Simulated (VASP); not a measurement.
# Rb7Hg4F16 (a cell with a defect) in VASP: relaxation of the atoms with PBEsol

Aim: the relaxation of the atoms of Rb7Hg4F16 (a cell with a defect) with PBEsol.

All numbers are computed with VASP 6.6.1; they aren't measurements. Logs are shortened: lines on timing, memory, paths and dates and some standing lists are left out, and cuts for length are marked.

## (1) The cell of the first run

The cell holds a defect, 27 atoms: a = 9.202 Å, b = 9.202 Å, c = 7.531 Å, α = 107.79°, β = 107.79°, γ = 90.00°.

## (2) Relaxation of the atoms, PBEsol

INCAR

```
SYSTEM = Rb7Hg4F16
PREC = Accurate ; ENCUT = 520
EDIFF = 1E-7 ; ISMEAR = 0
SIGMA = 0.01 ; LREAL = Auto
LASPH = .TRUE. ; NELM = 80
ALGO = Normal ; ISIF = 2
LWAVE = .FALSE. ; LCHARG = .FALSE.
GGA = PS ; IBRION = 2
NSW = 90 ; EDIFFG = -0.02
NELECT = 224.0
```

KPOINTS

```
Automatic mesh
0
Gamma
  1 1 1
  0.25 0.25 0.25
```

POSCAR

```
Rb7Hg4F16
1.0
    0.0000000000     -9.2019661200      0.0000000000
    9.2019661200      0.0000000000      0.0000000000
   -2.3004915300      2.3004915300      6.7915622300
Rb Hg F
7 4 16
Direct
    0.1802177600      0.1802177600      0.7208710600
    0.3197822400      0.3197822400      0.2791289400
    0.1802177600      0.6802177600      0.7208710600
    0.3197822400      0.8197822400      0.2791289400
    0.6802177600      0.1802177600      0.7208710600
    0.8197822400      0.3197822400      0.2791289400
    0.8197822400      0.8197822400      0.2791289400
    0.0000000000      0.0000000000      0.0000000000
    0.0000000000      0.5000000000      0.0000000000
    0.5000000000      0.0000000000      0.0000000000
    0.5000000000      0.5000000000      0.0000000000
    0.0818190700      0.0818190700      0.3272762900
    0.4181809300      0.4181809300      0.6727237100
    0.0000000000      0.2500000000      0.0000000000
    0.2500000000      0.0000000000      0.0000000000
    0.0818190700      0.5818190700      0.3272762900
    0.4181809300      0.9181809300      0.6727237100
    0.0000000000      0.7500000000      0.0000000000
    0.2500000000      0.5000000000      0.0000000000
    0.5818190700      0.0818190700      0.3272762900
    0.9181809300      0.4181809300      0.6727237100
    0.5000000000      0.2500000000      0.0000000000
    0.7500000000      0.0000000000      0.0000000000
    0.5818190700      0.5818190700      0.3272762900
    0.9181809300      0.9181809300      0.6727237100
    0.5000000000      0.7500000000      0.0000000000
    0.7500000000      0.5000000000      0.0000000000
```

Potentials or basis: VASP PAW PBE potentials, release 64 (Rb_sv, Hg, F).

The run is started by

```sh
cat potpaw_PBE.64/Rb_sv/POTCAR potpaw_PBE.64/Hg/POTCAR potpaw_PBE.64/F/POTCAR > POTCAR
mpirun -np 1 vasp_std > vasp.out
```

OUTCAR:

```text
SYSTEM = Rb7Hg4F16
   PREC = Accurate
   ENCUT = 520
   EDIFF = 1E-7
   ISMEAR = 0
   LREAL = Auto
   LASPH = .TRUE.
   NELM = 80
   ISIF = 2
   GGA = PS
   IBRION = 2
   NSW = 90
   EDIFFG = -0.02
   NELECT = 224.0

 ion  position               nearest neighbor table
   1  0.180  0.180  0.721-  12 2.67  14 2.98  15 2.98  19 2.98  22 2.98  25 3.27  17 3.27  21 3.27
                            13 3.27   8 3.77  10 3.77   9 3.77  11 3.77   2 3.79   7 4.43   4 4.43
   2  0.320  0.320  0.279-  13 2.67  19 2.98  22 2.98  14 2.98  15 2.98  24 3.27  16 3.27  20 3.27
                            12 3.27  11 3.77   9 3.77  10 3.77   8 3.77   1 3.79   3 4.43   5 4.43
   3  0.180  0.680  0.721-  16 2.67  18 2.98  19 2.98  15 2.98  26 2.98  21 3.27  25 3.27  13 3.27
                            17 3.27   9 3.77  11 3.77   8 3.77  10 3.77   4 3.79   6 4.43   7 4.43
   4  0.320  0.820  0.279-  17 2.67  15 2.98  26 2.98  19 2.98  18 2.98  20 3.27  24 3.27  12 3.27
                            16 3.27  10 3.77  11 3.77   8 3.77   9 3.77   3 3.79   5 4.43   1 4.43
   5  0.680  0.180  0.721-  20 2.67  22 2.98  23 2.98  14 2.98  27 2.98  17 3.27  25 3.27  13 3.27
                            21 3.27  10 3.77  11 3.77   8 3.77   9 3.77   6 3.79   4 4.43   7 4.43
   6  0.820  0.320  0.279-  21 2.67  14 2.98  27 2.98  23 2.98  22 2.98  16 3.27  24 3.27  12 3.27
                            20 3.27   9 3.77  11 3.77   8 3.77  10 3.77   5 3.79   3 4.43   1 4.43
   7  0.820  0.820  0.279-  25 2.67  23 2.98  18 2.98  26 2.98  27 2.98  12 3.27  16 3.27  20 3.27
                            24 3.27   8 3.77  10 3.77   9 3.77  11 3.77   1 4.43   5 4.43   3 4.43
   8  0.000  0.000  0.000-  12 2.22  25 2.22  15 2.30  18 2.30  23 2.30  14 2.30   1 3.77   7 3.77
                             6 3.77   3 3.77   4 3.77   5 3.77   2 3.77
   9  0.000  0.500  0.000-  16 2.22  21 2.22  18 2.30  19 2.30  14 2.30  27 2.30   3 3.77   6 3.77
[... 7 lines left out ...]
  14  0.000  0.250  0.000-   8 2.30   9 2.30   1 2.98   6 2.98   5 2.98   2 2.98
  15  0.250  0.000  0.000-   8 2.30  10 2.30   1 2.98   4 2.98   3 2.98   2 2.98
  16  0.082  0.582  0.327-   9 2.22   3 2.67   6 3.27   7 3.27   2 3.27   4 3.27
  17  0.418  0.918  0.673-  10 2.22   4 2.67   5 3.27   1 3.27   3 3.27
  18  0.000  0.750  0.000-   8 2.30   9 2.30   3 2.98   7 2.98   4 2.98
  19  0.250  0.500  0.000-   9 2.30  11 2.30   2 2.98   3 2.98   1 2.98   4 2.98
  20  0.582  0.082  0.327-  10 2.22   5 2.67   4 3.27   7 3.27   2 3.27   6 3.27
  21  0.918  0.418  0.673-   9 2.22   6 2.67   3 3.27   1 3.27   5 3.27
  22  0.500  0.250  0.000-  10 2.30  11 2.30   2 2.98   5 2.98   1 2.98   6 2.98
  23  0.750  0.000  0.000-   8 2.30  10 2.30   5 2.98   7 2.98   6 2.98
  24  0.582  0.582  0.327-  11 2.22   2 3.27   6 3.27   4 3.27   7 3.27
  25  0.918  0.918  0.673-   8 2.22   7 2.67   1 3.27   3 3.27   5 3.27
  26  0.500  0.750  0.000-  10 2.30  11 2.30   4 2.98   3 2.98   7 2.98
  27  0.750  0.500  0.000-   9 2.30  11 2.30   6 2.98   5 2.98   7 2.98

  LATTYP: Found a base centered monoclinic cell.
 ALAT       =    13.0135452874
 B/A-ratio  =     1.0000000000
 C/A-ratio  =     0.5786734853
 COS(beta)  =    -0.4320225591

  Lattice vectors:

 A1 = (   0.0000000000,  -9.2019661200,   0.0000000000)
 A2 = (   9.2019661200,   0.0000000000,   0.0000000000)
 A3 = (  -2.3004915300,   2.3004915300,   6.7915622300)

Analysis of symmetry for initial positions (statically):
=====================================================================
 Subroutine PRICEL returns:
 Original cell was already a primitive cell.

 Routine SETGRP: Setting up the symmetry group for a
 base centered monoclinic supercell.

 Subroutine GETGRP returns: Found  2 space group operations
 (whereof  2 operations were pure point group operations)
 out of a pool of  4 trial point group operations.

The static configuration has the point symmetry C_1h.

Analysis of symmetry for dynamics (positions and initial velocities):
=====================================================================
 Subroutine PRICEL returns:
 Original cell was already a primitive cell.

 Routine SETGRP: Setting up the symmetry group for a
 base centered monoclinic supercell.

 Subroutine GETGRP returns: Found  2 space group operations
 (whereof  2 operations were pure point group operations)
 out of a pool of  4 trial point group operations.

The dynamic configuration has the point symmetry C_1h.

 Subroutine INISYM returns: Found  2 space group operations
 (whereof  2 operations are pure point group operations),
 and found     1 'primitive' translations

----------------------------------------------------------------------------------------

                                     Primitive cell

  volume of cell :     575.0835

  direct lattice vectors                    reciprocal lattice vectors
[... 93 lines left out ...]
            Coordinates               Weight
  0.250000  0.250000  0.250000      2.000000
   k-points           NKPTS =      1   k-points in BZ     NKDIM =      1   number of bands    NBANDS=    134
   number of dos      NEDOS =    301   number of ions     NIONS =     27
   total plane-waves  NPLWV = 274400
   dimension x,y,z NGX =    70 NGY =   70 NGZ =   56
   dimension x,y,z NGXF=   140 NGYF=  140 NGZF=  112
   ions per type =               7   4  16
   NGX,Y,Z   is equivalent  to a cutoff of  12.65, 12.65, 12.36 a.u.
   NGXF,Y,Z  is equivalent  to a cutoff of  25.29, 25.29, 24.73 a.u.
 SYSTEM =  Rb7Hg4F16
   PREC   = accura    normal or accurate (medium, high low for compatibility)
   ISTART =      0    job   : 0-new  1-cont  2-samecut
   ICHARG =      2    charge: 1-file 2-atom 10-const
   ISPIN  =      1    spin polarized calculation?
   LNONCOLLINEAR =      F non collinear calculations
   LSORBIT =      F    spin-orbit coupling
   LASPH  =      T    aspherical Exc in radial PAW
   ENCUT  =  520.0 eV  38.22 Ry    6.18 a.u.  17.11 17.11 14.00*2*pi/ulx,y,z
   NELM   =     80;   NELMIN=  2; NELMDL= -5     # of ELM steps
   EDIFF  = 0.1E-06   stopping-criterion for ELM
   LREAL  =      T    real-space projection
   EDIFFG = -.2E-01   stopping-criterion for IOM
   NSW    =     90    number of steps for IOM
   IBRION =      2    ionic relax: 0-MD 1-quasi-New 2-CG
   NFREE  =      1    steps in history (QN), initial steepest desc. (CG)
   ISIF   =      2    stress and relaxation
   ISYM   =      2    0-nonsym 1-usesym 2-fastsym
   POTIM  = 0.5000    time-step for ionic-motion
   TEBEG  =    0.0;   TEEND  =   0.0 temperature during run
   PSTRESS=    0.0 pullay stress
   NELECT =     224.0000    total number of electrons
   NUPDOWN=      -1.0000    fix difference up-down
   EMIN   =  10.00;   EMAX   =-10.00  energy-range for DOS
   EFERMI =   0.00;   METHOD = LEGACY
   ISMEAR =     0;   SIGMA  =   0.01  broadening in eV -4-tet -1-fermi 0-gaus
   EFERMI_NEDOS =   21; number of points for ismear=-14 and -15
   IALGO  =     38    algorithm
   IMIX   =      4    mixing-type and parameters
     AMIX     =   0.40;   BMIX     =  1.00
     AMIX_MAG =   1.60;   BMIX_MAG =  1.00
  volume/ion in A,a.u.               =      21.30       143.74
  Fermi-wavevector in a.u.,A,eV,Ry     =   1.195585  2.259328 19.448493  1.429424
  Thomas-Fermi vector in A             =   2.331547
   LORBIT       =      0    0 simple, 1 ext, 2 COOP (PROOUT), +10 PAW based schemes
   GGA     = PS    functional components
   LHFCALC =     F    Hartree Fock is set to
   AEXX    =    0.0000 exact exchange contribution
   IVDW    =     0    specifies the selected vdW correction
   LEPSILON=     F    determine dielectric tensor
   LRPA    =     F    only Hartree local field effects (RPA)
 conjugate gradient relaxation of ions
 non-spin polarized calculation
 Gauss-broadening in eV      SIGMA  =   0.01
  energy-cutoff  :      520.00
  volume of cell :      575.08
 maximum number of plane-waves:     15462
 NGX is ok and might be reduce to    70
   NGX = 35   NGY = 35   NGZ = 27

--------------------------------------- Ionic step        1  -------------------------------------------

 number of electron     223.9999975 magnetization

 Free energy of the ion-electron system (eV)
  ---------------------------------------------------
  ext. energy  EPLUGINS =         0.00000000
  ---------------------------------------------------
  free energy    TOTEN  =       -98.06507609 eV

  energy without entropy =      -98.06507609  energy(sigma->0) =      -98.06507609

------------------------ aborting loop because EDIFF is reached ----------------------------------------

  FORCE on cell =-STRESS in cart. coord.  units (eV):
  Direction    XX          YY          ZZ          XY          YZ          ZX
  --------------------------------------------------------------------------------------
  -------------------------------------------------------------------------------------
  Total        4.1564746      4.1564746      3.8514772     -0.0008977      0.1170532     -0.1170531
  in kB       11.5798990     11.5798990     10.7301790     -0.0025010      0.3261090     -0.3261087
  external PRESSURE =      11.2966590 kB  Pullay stress =       0.0000000 kB
[... 164 lines left out ...]
  FREE ENERGIE OF THE ION-ELECTRON SYSTEM (eV)
  ---------------------------------------------------
  free  energy   TOTEN  =       -98.2800741048 eV

  energy  without entropy=      -98.2800741048  energy(sigma->0) =      -98.28007410

[... ionic steps 4 to 66 ...]

--------------------------------------- Ionic step       67  -------------------------------------------

 number of electron     224.0000001 magnetization

------------------------ aborting loop because EDIFF is reached ----------------------------------------
[... 117 lines left out ...]
--------------------------------------- Ionic step       69  -------------------------------------------

 number of electron     223.9999997 magnetization

 Free energy of the ion-electron system (eV)
  ---------------------------------------------------
  ext. energy  EPLUGINS =         0.00000000
  ---------------------------------------------------
  free energy    TOTEN  =       -98.72464716 eV

  energy without entropy =      -98.72464716  energy(sigma->0) =      -98.72464716

 E-fermi :  -1.7383     XC(G=0):  -8.3097

 val. band max:       -1.8740738345   @ k =   0.2500   0.2500   0.2500
 cond. band min:       0.9297866212   @ k =   0.2500   0.2500   0.2500
 fundamental gap:      2.8038604556
 Fermi energy:        -1.7383468073

 k-point     1 :       0.2500    0.2500    0.2500
  band No.  band energies     occupation
      1     -26.1104      2.00000
      2     -26.0639      2.00000
      3     -26.0629      2.00000
      4     -25.9726      2.00000
      5     -25.9196      2.00000
      6     -25.9183      2.00000
[... 116 lines left out ...]
    123       5.7978      0.00000
    124       5.8842      0.00000
 [bands above 124 left out]

------------------------ aborting loop because EDIFF is reached ----------------------------------------

  FORCE on cell =-STRESS in cart. coord.  units (eV):
  Direction    XX          YY          ZZ          XY          YZ          ZX
  --------------------------------------------------------------------------------------
  -------------------------------------------------------------------------------------
  Total        4.8015719      4.8015719      3.6139732     -0.2340302      0.2410928     -0.2410928
  in kB       13.3771338     13.3771338     10.0684951     -0.6520059      0.6716824     -0.6716822
  external PRESSURE =      12.2742543 kB  Pullay stress =       0.0000000 kB
[... 42 lines left out ...]
  FREE ENERGIE OF THE ION-ELECTRON SYSTEM (eV)
  ---------------------------------------------------
  free  energy   TOTEN  =       -98.7246471575 eV

  energy  without entropy=      -98.7246471575  energy(sigma->0) =      -98.72464716

 reached required accuracy - stopping structural energy minimisation
```

It took 77 min on 1 thread of Intel Xeon 6975P-C (Granite Rapids), shared host; peak memory 0.68 GiB.

Results:

* Free energy: -98.7246 eV
* Energy gained by relaxing: 24.4 meV/atom
* Ionic steps: 69
* Largest force after relaxing: 0.015 eV/Å

Forces in eV/Å, atoms in the order of the input:
```
Rb  -0.004  0.004 -0.014
Rb  -0.004  0.004 -0.007
Rb  -0.007 -0.004 -0.002
Rb  -0.007  0.004  0.000
Rb   0.004  0.007 -0.002
Rb  -0.004  0.007  0.000
Rb   0.002 -0.002  0.003
Hg  -0.005  0.005  0.002
Hg  -0.012  0.004 -0.001
Hg  -0.004  0.012 -0.001
Hg   0.008 -0.008  0.000
F    0.000  0.000  0.010
F   -0.003  0.003 -0.010
F   -0.004 -0.002 -0.004
F    0.002  0.004 -0.004
F    0.002 -0.011  0.000
F   -0.001  0.001 -0.002
F    0.009 -0.007  0.010
F    0.003 -0.006  0.002
F    0.011 -0.002  0.000
F   -0.001  0.001 -0.002
F    0.006 -0.003  0.002
F    0.007 -0.009  0.010
F    0.007 -0.007  0.011
F    0.001 -0.001 -0.002
F    0.000  0.003 -0.001
F   -0.003  0.000 -0.001
```

The path:
```tsv
step	energy change (eV)	largest force (eV/Å)	pressure (GPa)
1	0.0000	0.7285	1.13
3	-0.2150	0.5966	1.14
5	-0.3894	0.7734	0.99
7	-0.4729	0.3106	1.04
9	-0.5069	0.2483	1.14
11	-0.5284	0.1941	1.21
13	-0.5338	0.0947	1.16
15	-0.5411	0.0912	1.05
17	-0.5475	0.0905	1.06
19	-0.5533	0.0878	1.11
21	-0.5544	0.0935	1.15
23	-0.5596	0.1074	1.12
25	-0.5651	0.0953	1.09
27	-0.5711	0.1525	1.08
29	-0.5831	0.1819	1.15
31	-0.5842	0.2401	1.17
33	-0.5926	0.1561	1.18
35	-0.5925	0.2641	1.23
37	-0.6046	0.0998	1.20
39	-0.6102	0.0824	1.17
41	-0.6147	0.1001	1.14
43	-0.6199	0.1057	1.16
45	-0.6241	0.1292	1.21
47	-0.6307	0.0811	1.27
49	-0.6365	0.0865	1.23
51	-0.6417	0.1513	1.21
53	-0.6463	0.0833	1.21
55	-0.6484	0.0731	1.26
57	-0.6506	0.1068	1.30
59	-0.6533	0.0431	1.28
61	-0.6553	0.0603	1.22
63	-0.6566	0.0311	1.22
65	-0.6587	0.0286	1.20
67	-0.6591	0.0240	1.21
69	-0.6596	0.0150	1.23
```

Final structure:
```xyz
27
Lattice="0.0000 -9.2020 0.0000 9.2020 0.0000 0.0000 -2.3005 2.3005 6.7916" Properties=species:S:1:pos:R:3 pbc="T T T"
Rb   -0.0275    0.0275    4.9181
Rb    2.3145   -2.3145    1.9428
Rb    4.9733    0.0397    4.8116
Rb    6.8995   -2.5325    1.9271
Rb   -0.0397   -4.9733    4.8116
Rb    2.5325   -6.8995    1.9271
Rb    6.8754   -6.8754    1.8458
Hg    9.1736   -9.1736    0.0559
Hg    2.3385   -6.8992    6.7350
Hg    6.8992   -2.3385    6.7350
Hg    2.3079   -2.3079    6.6485
F    -0.2752    0.2752    2.2250
F     1.9559   -1.9559    4.5326
F     2.3095   -0.0683    0.2660
F     0.0683   -2.3095    0.2660
F     4.7193    0.4270    2.1882
F     7.0980   -1.8640    4.5422
F     4.5878    1.9663    6.7631
F     4.5377   -2.2728    0.3053
F    -0.4270   -4.7193    2.1882
F     1.8640   -7.0980    4.5422
F     2.2728   -4.5377    0.3053
F    -1.9663   -4.5878    6.7631
F     4.8663   -4.8663    2.0125
F     7.1365   -7.1365    4.6530
F     4.6287   -2.0956    6.5331
F     2.0956   -4.6287    6.5331
```

Levels at points of the mesh, in eV from the Fermi level:
```tsv
k point	band 108	band 109	band 110	band 111	band 112	band 113	band 114	band 115	band 116	band 117
(0.25, 0.25, 0.25)	-1.07	-0.39	-0.30	-0.28	-0.14	2.67	3.45	3.52	4.29	5.66
```

Caveat: the k points lie up to 0.93 Å⁻¹ apart, too coarse for converged energies, forces and pressures; the cell carries a net charge on a neutralising background, which shifts energy and pressure; the cell is charged against a uniform background, so pressure and absolute levels hang on convention; the PAW data sets were made with another functional, which shifts forces and pressure a little; spin-orbit coupling is left out, which moves the levels of the heavy elements.
